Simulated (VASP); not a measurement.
# In31H2O48 (a cell with a defect) in VASP: single point with PBE

Aim: the single point of In31H2O48 (a cell with a defect) with PBE.

Everything below comes from runs of VASP 6.6.1. Logs are shortened: lines on timing, memory, paths and dates and some standing lists are left out, and cuts for length are marked.

## 1. The cell of the first run

The cell holds a defect, 81 atoms: a = 10.289 Å, b = 10.289 Å, c = 10.289 Å, α = 90.00°, β = 90.00°, γ = 90.00°.

## 2. Single point, PBE

Contents of INCAR:

```
SYSTEM = In31H2O48
PREC = Accurate
ENCUT = 520
EDIFF = 1E-6
ISMEAR = -1
SIGMA = 0.01
LREAL = Auto
LASPH = .True.
NELM = 120
ALGO = Normal
ISIF = 2
LWAVE = .False.
LCHARG = .False.
GGA = PE
NELECT = 692.0
NBANDS = 392
GGA_COMPAT = .False.
```

Contents of KPOINTS:

```
regular mesh
0
Gamma
  1 1 1
  0 0 0
```

Contents of POSCAR:

```
In31H2O48
1.0
   10.2885650300      0.0000000000      0.0000000000
    0.0000000000     10.2885650300      0.0000000000
    0.0000000000      0.0000000000     10.2885650300
In O H
31 48 2
Direct
    0.0035573688      0.7456216727      0.5344057616
    0.5006656827      0.2491279328      0.0341746724
   -0.0040738818      0.2469933020      0.4687018804
    0.4993380590      0.7503225629      0.9663553873
    0.2484117562      0.7475759840      0.2533417088
    0.7495319019      0.2490055219      0.7506093104
    0.2482385649      0.2468978891      0.7549981187
    0.7493479928      0.7491380616      0.2499548327
    0.0307646929      0.5016709040      0.2464829570
    0.5335830171     -0.0005762779      0.7500610340
    0.4654811037     -0.0025654849      0.2495440400
    0.9664288692      0.5006075713      0.7510548453
    0.0002254544      0.7504576802      0.0337771240
    0.5039153871      0.2468145674      0.5316187245
   -0.0010160598      0.2491438050      0.9660982232
    0.4960966670      0.7457206392      0.4656635712
    0.2498879766      0.0358121555      0.5001280973
    0.7497796436      0.5337061960      0.0001034915
    0.0341425813     -0.0025578438      0.7506257959
    0.5333004929      0.5004780988      0.2492668630
    0.2511997788      0.7476552436      0.7467343419
    0.7501397556      0.2488390567      0.2496700263
    0.2515103050      0.2470667815      0.2453668830
    0.7502096004      0.7490641138      0.7501649307
    0.4687685098      0.5017191906      0.7534829910
    0.9661875926     -0.0005112538      0.2502277307
    0.2498346983      0.4660835908      0.0000674745
    0.7499062421      0.9624981475      0.5001201515
    0.2498532626      0.9628257413      0.0000900609
    0.7499121379      0.4648074042      0.5000608517
    0.7498434169      0.0330262848      0.0000755073
    0.3891934520      0.1556326997      0.3822088037
    0.8889709464      0.6549892022      0.8835240478
    0.1570743159      0.3839358794      0.3853807696
    0.6546242344      0.8823715206      0.8892098102
    0.3458045819      0.6168249277      0.8919266399
    0.8439494536      0.1147438077      0.3897206479
    0.1105595928      0.1556576263      0.6181163094
    0.6106409609      0.6550146456      0.1166128305
    0.3461677316      0.1156467234      0.1087052045
    0.8431026612      0.6153573049      0.6108094855
    0.4030926462      0.6588578212      0.6285798922
    0.8891144090      0.1542981396      0.1172654156
    0.1158273508      0.1156876377      0.3454593522
    0.6193113047      0.6098615741      0.8475357210
    0.3883529982      0.6178276906      0.3366740982
    0.8824433247      0.1089961194      0.8447714366
    0.3822276471      0.8897397174      0.8440302570
    0.8855657600      0.3865378367      0.3458735523
    0.3886677303      0.8448264952      0.1171264033
    0.8881067201      0.3442651900      0.6181093347
    0.1171264194      0.3881380910      0.8461354190
    0.6165277106      0.8874156891      0.3463612662
    0.1174283011      0.8897815465      0.1562263705
    0.6141181053      0.3864860960      0.6543463752
    0.0966561400      0.6586222897      0.3715658556
    0.6105883183      0.1542795271      0.8829955759
    0.1109621352      0.8448237979      0.8830374701
    0.6116451599      0.3441548176      0.3821546544
    0.3439787640      0.8847717524      0.3902195675
    0.8450506880      0.3822141090      0.8893489623
    0.3427674810      0.3837237528      0.6150486632
    0.8450788506      0.8824587841      0.1110060202
    0.1537934346      0.6168574636      0.1081091832
    0.6558786998      0.1147032580      0.6105675998
    0.1113356892      0.6177614416      0.6633753435
    0.6172500564      0.1089303041      0.1554441633
    0.3899868361      0.3444525325      0.8823386359
    0.8899263801      0.8438197402      0.3828699903
    0.1556343512      0.8847917431      0.6099179365
    0.6546176825      0.3821938708      0.1109339668
    0.1534918065      0.1156010521      0.8916169080
    0.6564923479      0.6153005236      0.3893455310
    0.3839380228      0.1154709203      0.6548535363
    0.8802742081      0.6099769997      0.1525981710
    0.3825391758      0.3881896789      0.1541252590
    0.8831420150      0.8873618985      0.6538574918
    0.1096921337      0.3444832751      0.1179587638
    0.6097221676      0.8438442596      0.6173187150
    0.2045985485      0.4569089689      0.4228573888
    0.2944858323      0.4556758468      0.5767304349
```

Potentials or basis: VASP PAW PBE potentials, release 64 (In_d, O, H).

Started as:

```sh
$ cat potpaw_PBE.64/In_d/POTCAR potpaw_PBE.64/O/POTCAR potpaw_PBE.64/H/POTCAR > POTCAR
$ mpirun -np 1 vasp_gam > vasp.out
```

OUTCAR:

```text
SYSTEM = In31H2O48
   PREC = Accurate
   ENCUT = 520
   EDIFF = 1E-6
   ISMEAR = -1
   LREAL = Auto
   LASPH = .True.
   NELM = 120
   ISIF = 2
   GGA = PE
   NELECT = 692.0

 ion  position               nearest neighbor table
   1  0.004  0.746  0.534-  56 2.13  66 2.17  69 2.20  70 2.26  41 2.27  77 2.27  21 3.36  12 3.39
                            24 3.42  19 3.43  28 3.45   5 3.84   9 3.89  30 3.91   8 3.93  17 3.93
   2  0.501  0.249  0.034-  57 2.16  68 2.17  40 2.24  71 2.24  76 2.25  67 2.25  23 3.36  22 3.39
                            31 3.41  20 3.42  11 3.43  27 3.43   7 3.87   6 3.88  25 3.90  10 3.91
   3  0.996  0.247  0.469-  51 2.14  38 2.15  49 2.22  44 2.23  37 2.23  34 2.34  22 3.39  30 3.40
                            26 3.41  17 3.41  23 3.49   9 3.50   6 3.85  28 3.88  19 3.89  12 3.92
   4  0.499  0.750  0.966-  50 2.16  39 2.16  36 2.23  35 2.24  48 2.26  45 2.26  25 3.38  29 3.39
                            24 3.41  21 3.41  10 3.41  18 3.42  11 3.88   8 3.89  20 3.90  31 3.90
   5  0.248  0.748  0.253-  46 2.14  56 2.18  60 2.22  54 2.23  64 2.23  50 2.25  16 3.36   9 3.38
                            11 3.41  13 3.41  29 3.42   1 3.84  20 3.88  26 3.89  27 3.90  17 3.90
   6  0.750  0.249  0.751-  57 2.20  51 2.20  61 2.21  47 2.21  65 2.22  55 2.22  14 3.39  15 3.39
                            31 3.39  10 3.40  30 3.40  12 3.42   3 3.85   2 3.88  25 3.89  18 3.89
   7  0.248  0.247  0.755-  72 2.18  52 2.19  74 2.20  68 2.20  38 2.21  62 2.24  15 3.36  19 3.38
                            27 3.38  17 3.40  25 3.47  14 3.49  29 3.86   2 3.87  10 3.89  12 3.90
   8  0.749  0.749  0.250-  39 2.20  73 2.21  75 2.21  53 2.21  63 2.21  69 2.22  28 3.38  20 3.39
                            18 3.39  13 3.41  26 3.41  16 3.42   9 3.86  11 3.88   4 3.89  31 3.89
   9  0.031  0.502  0.246-  75 2.14  49 2.16  56 2.17  78 2.24  64 2.24  34 2.28   5 3.38  13 3.38
[... 78 lines left out ...]
  65  0.656  0.115  0.611-  28 2.16   6 2.22  14 2.23  10 2.25
  66  0.111  0.618  0.663-  12 2.12  21 2.14   1 2.17
  67  0.617  0.109  0.155-  11 2.17  22 2.21  31 2.24   2 2.25
  68  0.390  0.344  0.882-   2 2.17   7 2.20  25 2.24  27 2.26
  69  0.890  0.844  0.383-   1 2.20   8 2.22  28 2.24  26 2.25
  70  0.156  0.885  0.610-  17 2.15  21 2.22  19 2.24   1 2.26
  71  0.655  0.382  0.111-  18 2.17  22 2.21   2 2.24  20 2.25
  72  0.153  0.116  0.892-  29 2.17   7 2.18  15 2.24  19 2.26
  73  0.656  0.615  0.389-  30 2.15   8 2.21  20 2.25  16 2.27
  74  0.384  0.115  0.655-  10 2.18   7 2.20  14 2.23  17 2.26
  75  0.880  0.610  0.153-   9 2.14   8 2.21  18 2.21  13 2.26
  76  0.383  0.388  0.154-  20 2.17  23 2.19  27 2.24   2 2.25
  77  0.883  0.887  0.654-  19 2.17  24 2.21  28 2.23   1 2.27
  78  0.110  0.344  0.118-  15 2.17  23 2.20   9 2.24  27 2.26
  79  0.610  0.844  0.617-  16 2.20  24 2.22  28 2.24  10 2.25
  80  0.205  0.457  0.423-  34 0.98
  81  0.294  0.456  0.577-  62 0.97

  LATTYP: Found a simple cubic cell.
 ALAT       =    10.2885650300

  Lattice vectors:

 A1 = (  10.2885650300,   0.0000000000,   0.0000000000)
 A2 = (   0.0000000000,  10.2885650300,   0.0000000000)
 A3 = (   0.0000000000,   0.0000000000,  10.2885650300)

Analysis of symmetry for initial positions (statically):
=====================================================================
 Subroutine PRICEL returns:
 Original cell was already a primitive cell.

 Routine SETGRP: Setting up the symmetry group for a
 simple cubic supercell.

 Subroutine GETGRP returns: Found  1 space group operations
 (whereof  1 operations were pure point group operations)
 out of a pool of 48 trial point group operations.

The static configuration has the point symmetry C_1 .

Analysis of symmetry for dynamics (positions and initial velocities):
=====================================================================
 Subroutine PRICEL returns:
 Original cell was already a primitive cell.

 Routine SETGRP: Setting up the symmetry group for a
 simple cubic supercell.

[... 215 lines left out ...]
 Found      1 irreducible k-points:

 Following reciprocal coordinates:
            Coordinates               Weight
  0.000000  0.000000  0.000000      1.000000
   k-points           NKPTS =      1   k-points in BZ     NKDIM =      1   number of bands    NBANDS=    392
   number of dos      NEDOS =    301   number of ions     NIONS =     81
   total plane-waves  NPLWV = 512000
   dimension x,y,z NGX =    80 NGY =   80 NGZ =   80
   dimension x,y,z NGXF=   160 NGYF=  160 NGZF=  160
   ions per type =              31  48   2
   NGX,Y,Z   is equivalent  to a cutoff of  12.93, 12.93, 12.93 a.u.
   NGXF,Y,Z  is equivalent  to a cutoff of  25.85, 25.85, 25.85 a.u.
 SYSTEM =  In31H2O48
   PREC   = accura    normal or accurate (medium, high low for compatibility)
   ISTART =      0    job   : 0-new  1-cont  2-samecut
   ICHARG =      2    charge: 1-file 2-atom 10-const
   ISPIN  =      1    spin polarized calculation?
   LNONCOLLINEAR =      F non collinear calculations
   LSORBIT =      F    spin-orbit coupling
   LASPH  =      T    aspherical Exc in radial PAW
   ENCUT  =  520.0 eV  38.22 Ry    6.18 a.u.  19.13 19.13 19.13*2*pi/ulx,y,z
   NELM   =    120;   NELMIN=  2; NELMDL= -5     # of ELM steps
   EDIFF  = 0.1E-05   stopping-criterion for ELM
   LREAL  =      T    real-space projection
   EDIFFG = 0.1E-04   stopping-criterion for IOM
   NSW    =      0    number of steps for IOM
   IBRION =     -1    ionic relax: 0-MD 1-quasi-New 2-CG
   NFREE  =      0    steps in history (QN), initial steepest desc. (CG)
   ISIF   =      2    stress and relaxation
   ISYM   =      2    0-nonsym 1-usesym 2-fastsym
   POTIM  = 0.5000    time-step for ionic-motion
   TEBEG  =    0.0;   TEEND  =   0.0 temperature during run
   PSTRESS=    0.0 pullay stress
   NELECT =     692.0000    total number of electrons
   NUPDOWN=      -1.0000    fix difference up-down
   EMIN   =  10.00;   EMAX   =-10.00  energy-range for DOS
   EFERMI =   0.00;   METHOD = LEGACY
   ISMEAR =    -1;   SIGMA  =   0.01  broadening in eV -4-tet -1-fermi 0-gaus
   EFERMI_NEDOS =   21; number of points for ismear=-14 and -15
   IALGO  =     38    algorithm
   IMIX   =      4    mixing-type and parameters
     AMIX     =   0.40;   BMIX     =  1.00
     AMIX_MAG =   1.60;   BMIX_MAG =  1.00
  volume/ion in A,a.u.               =      13.45        90.74
  Fermi-wavevector in a.u.,A,eV,Ry     =   1.407415  2.659628 26.950636  1.980816
  Thomas-Fermi vector in A             =   2.529676
   LORBIT       =      0    0 simple, 1 ext, 2 COOP (PROOUT), +10 PAW based schemes
   GGA     = PE    functional components
   LHFCALC =     F    Hartree Fock is set to
   AEXX    =    0.0000 exact exchange contribution
   IVDW    =     0    specifies the selected vdW correction
   LEPSILON=     F    determine dielectric tensor
   LRPA    =     F    only Hartree local field effects (RPA)
 non-spin polarized calculation
  energy-cutoff  :      520.00
  volume of cell :     1089.09
 maximum number of plane-waves:     14640
 NGX is ok and might be reduce to    80
   NGX = 39   NGY = 39   NGZ = 39

 number of electron     691.9999905 magnetization

 Free energy of the ion-electron system (eV)
  ---------------------------------------------------
  ext. energy  EPLUGINS =         0.00000000
  ---------------------------------------------------
  free energy    TOTEN  =      -450.70922303 eV

  energy without entropy =     -450.67425848  energy(sigma->0) =     -450.69174075

 E-fermi :   4.7265     XC(G=0): -10.6389

 val. band max:        4.7176745887   @ k =   0.0000   0.0000   0.0000
 cond. band min:       4.7295991449   @ k =   0.0000   0.0000   0.0000
 fundamental gap:      0.0119245562
 Fermi energy:         4.7265029404

 k-point     1 :       0.0000    0.0000    0.0000
  band No.  band energies     occupation
      1     -13.9442      2.00000
      2     -13.7342      2.00000
      3     -12.7615      2.00000
      4     -12.4184      2.00000
      5     -12.3820      2.00000
      6     -12.3663      2.00000
[... 350 lines left out ...]
    357       9.9555      0.00000
    358       9.9867      0.00000
 [bands above 358 left out]

------------------------ aborting loop because EDIFF is reached ----------------------------------------

  FORCE on cell =-STRESS in cart. coord.  units (eV):
  Direction    XX          YY          ZZ          XY          YZ          ZX
  --------------------------------------------------------------------------------------
  -------------------------------------------------------------------------------------
  Total       -7.9573853     -9.1656514     -6.0130152     -0.0390045     -0.0271328     -0.1257436
  in kB      -11.7062164    -13.4837130     -8.8458275     -0.0573801     -0.0399154     -0.1849831
  external PRESSURE =     -11.3452523 kB  Pullay stress =       0.0000000 kB

 VOLUME and BASIS-vectors are now :
 -----------------------------------------------------------------------------
  energy-cutoff  :      520.00
  volume of cell :     1089.09
      direct lattice vectors                 reciprocal lattice vectors
    10.288565030  0.000000000  0.000000000     0.097195284  0.000000000  0.000000000
     0.000000000 10.288565030  0.000000000     0.000000000  0.097195284  0.000000000
     0.000000000  0.000000000 10.288565030     0.000000000  0.000000000  0.097195284

 POSITION                                       TOTAL-FORCE (eV/Angst)
 -----------------------------------------------------------------------------------
      0.03660      7.67138      5.49827        -0.007423      0.010983     -0.003473
      5.15113      2.56317      0.35161         0.002184      0.001797      0.014509
     10.24665      2.54121      4.82227         0.012284     -0.011533     -0.004903
      5.13747      7.71974      9.94241         0.002590      0.001764     -0.003892
      2.55580      7.69148      2.60652        -0.003776      0.011963     -0.018065
      7.71161      2.56191      7.72269        -0.008236     -0.000947      0.008590
[... 73 lines left out ...]
      2.10503      4.70094      4.35060         0.031103      0.053110      0.027344
      3.02984      4.68825      5.93373        -0.036226      0.063348     -0.032923
 -----------------------------------------------------------------------------------
    total drift:                               -0.037617      0.006174      0.053262

  FREE ENERGIE OF THE ION-ELECTRON SYSTEM (eV)
  ---------------------------------------------------
  free  energy   TOTEN  =      -450.7092230329 eV

  energy  without entropy=     -450.6742584764  energy(sigma->0) =     -450.69174075
```

Wall time 18 min (1 thread of AMD EPYC 7R43 (Zen 3), shared host); peak memory 1 GiB.

Results:

```yaml
Free_energy: -450.7092 eV
Largest_force: 0.080 eV/Å
```

Forces on the atoms (eV/Å):
```
In  -0.007  0.011 -0.003
In   0.002  0.002  0.015
In   0.012 -0.012 -0.005
In   0.003  0.002 -0.004
In  -0.004  0.012 -0.018
In  -0.008 -0.001  0.009
In   0.015  0.003 -0.011
In   0.002 -0.011  0.003
In  -0.003 -0.011  0.007
In  -0.001  0.008 -0.005
In  -0.004  0.013  0.002
In  -0.011 -0.012 -0.003
In   0.000 -0.010  0.003
In  -0.014 -0.007 -0.004
In   0.004  0.000 -0.011
In   0.019  0.010  0.006
In   0.000  0.010 -0.003
In   0.006 -0.003 -0.002
In   0.005  0.005  0.008
In   0.007 -0.005 -0.010
In   0.006  0.007  0.021
In  -0.001 -0.001 -0.002
In  -0.013 -0.002  0.012
In  -0.003 -0.015  0.001
In  -0.002 -0.008 -0.002
In  -0.004  0.008  0.001
In   0.002 -0.011  0.000
In  -0.025  0.008  0.028
In  -0.015  0.036  0.009
In  -0.003 -0.011  0.002
In   0.008  0.010 -0.002
O    0.008  0.004 -0.005
O    0.009  0.004  0.001
O   -0.019 -0.034 -0.012
O    0.003 -0.005  0.004
O   -0.003  0.004  0.001
O   -0.003 -0.002  0.001
O   -0.006  0.002  0.003
O   -0.008 -0.001  0.002
O    0.003 -0.006 -0.010
O    0.001  0.001 -0.003
O   -0.003  0.003 -0.007
O    0.008  0.001  0.004
O    0.004 -0.009 -0.004
O    0.009  0.003  0.000
O   -0.025 -0.025  0.014
O    0.000 -0.005 -0.003
O   -0.003  0.001 -0.006
O    0.009  0.008 -0.008
O    0.002 -0.013  0.007
O    0.001  0.004  0.008
O   -0.002  0.007  0.000
O   -0.001  0.003  0.000
O    0.004 -0.001  0.001
O   -0.007  0.013  0.006
O    0.003  0.003  0.005
O   -0.008  0.003 -0.005
O    0.000 -0.011 -0.009
O   -0.003  0.004 -0.004
O    0.000 -0.002  0.002
O   -0.002 -0.003  0.004
O    0.027 -0.047  0.012
O   -0.005 -0.004 -0.006
O    0.002  0.005 -0.003
O    0.004 -0.001  0.000
O    0.028 -0.022 -0.013
O   -0.002 -0.003  0.001
O    0.001  0.003 -0.011
O    0.008 -0.007  0.002
O    0.001 -0.002 -0.004
O    0.005 -0.007 -0.006
O   -0.002 -0.004  0.007
O    0.005  0.006  0.002
O   -0.004 -0.006  0.003
O   -0.007  0.001 -0.001
O    0.001  0.007 -0.003
O    0.004  0.004 -0.002
O    0.000  0.000  0.008
O   -0.006 -0.008 -0.005
H    0.031  0.053  0.027
H   -0.036  0.063 -0.033
```

Caveat: the k points lie up to 0.61 Å⁻¹ apart; the cell carries a net charge on a neutralising background, which shifts energy and pressure; the cell is charged against a uniform background, so pressure and absolute levels hang on convention; spin-orbit coupling is left out, which moves the levels of the heavy elements.
